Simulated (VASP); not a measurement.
LaTe, 2 atoms in the cell. The structure is cubic, space group Fm-3m (No. 225). The conventional cell has a = 6.455 Å, b = 6.455 Å, c = 6.455 Å, α = 90.00°, β = 90.00°, γ = 90.00°. La (site symmetry m-3m) is surrounded by 6 Te at 3.23 Å. Around Te (site symmetry m-3m) lie 6 La at 3.23 Å. 

| Item | Value |
| --- | --- |
| Program | VASP 6.6.1 |
| Task | single point |
| Functional | PBE |
| Potentials or basis | VASP PAW PBE potentials, release 64 (La, Te) |
| Cutoff | 520 eV |
| k mesh | 12 × 12 × 12 |
| Occupations | gaussian, width 0.05 eV |
| Spin | no spin polarisation |
| Dipole correction | no |
| Further INCAR settings | ALGO = Normal; EDIFF = 1e-06; NBANDS = 16 |

Potentials or basis: VASP PAW PBE potentials, release 64 (La, Te).

Command:

```console
$ cat potpaw_PBE.64/La/POTCAR potpaw_PBE.64/Te/POTCAR > POTCAR
$ mpirun -np 1 vasp_std > vasp.out
```

Hardware: 1 thread of Intel(R) Xeon(R) Platinum 8259CL CPU @ 2.50GHz (Skylake/Cascade Lake) (shared host).

Q: How long does it take, and how much memory?

A: Run time: 88 s on 1 thread of Intel(R) Xeon(R) Platinum 8259CL CPU @ 2.50GHz (Skylake/Cascade Lake), on a shared host, peak memory 0.27 GiB. Counts: scf iterations 13, k points 72.
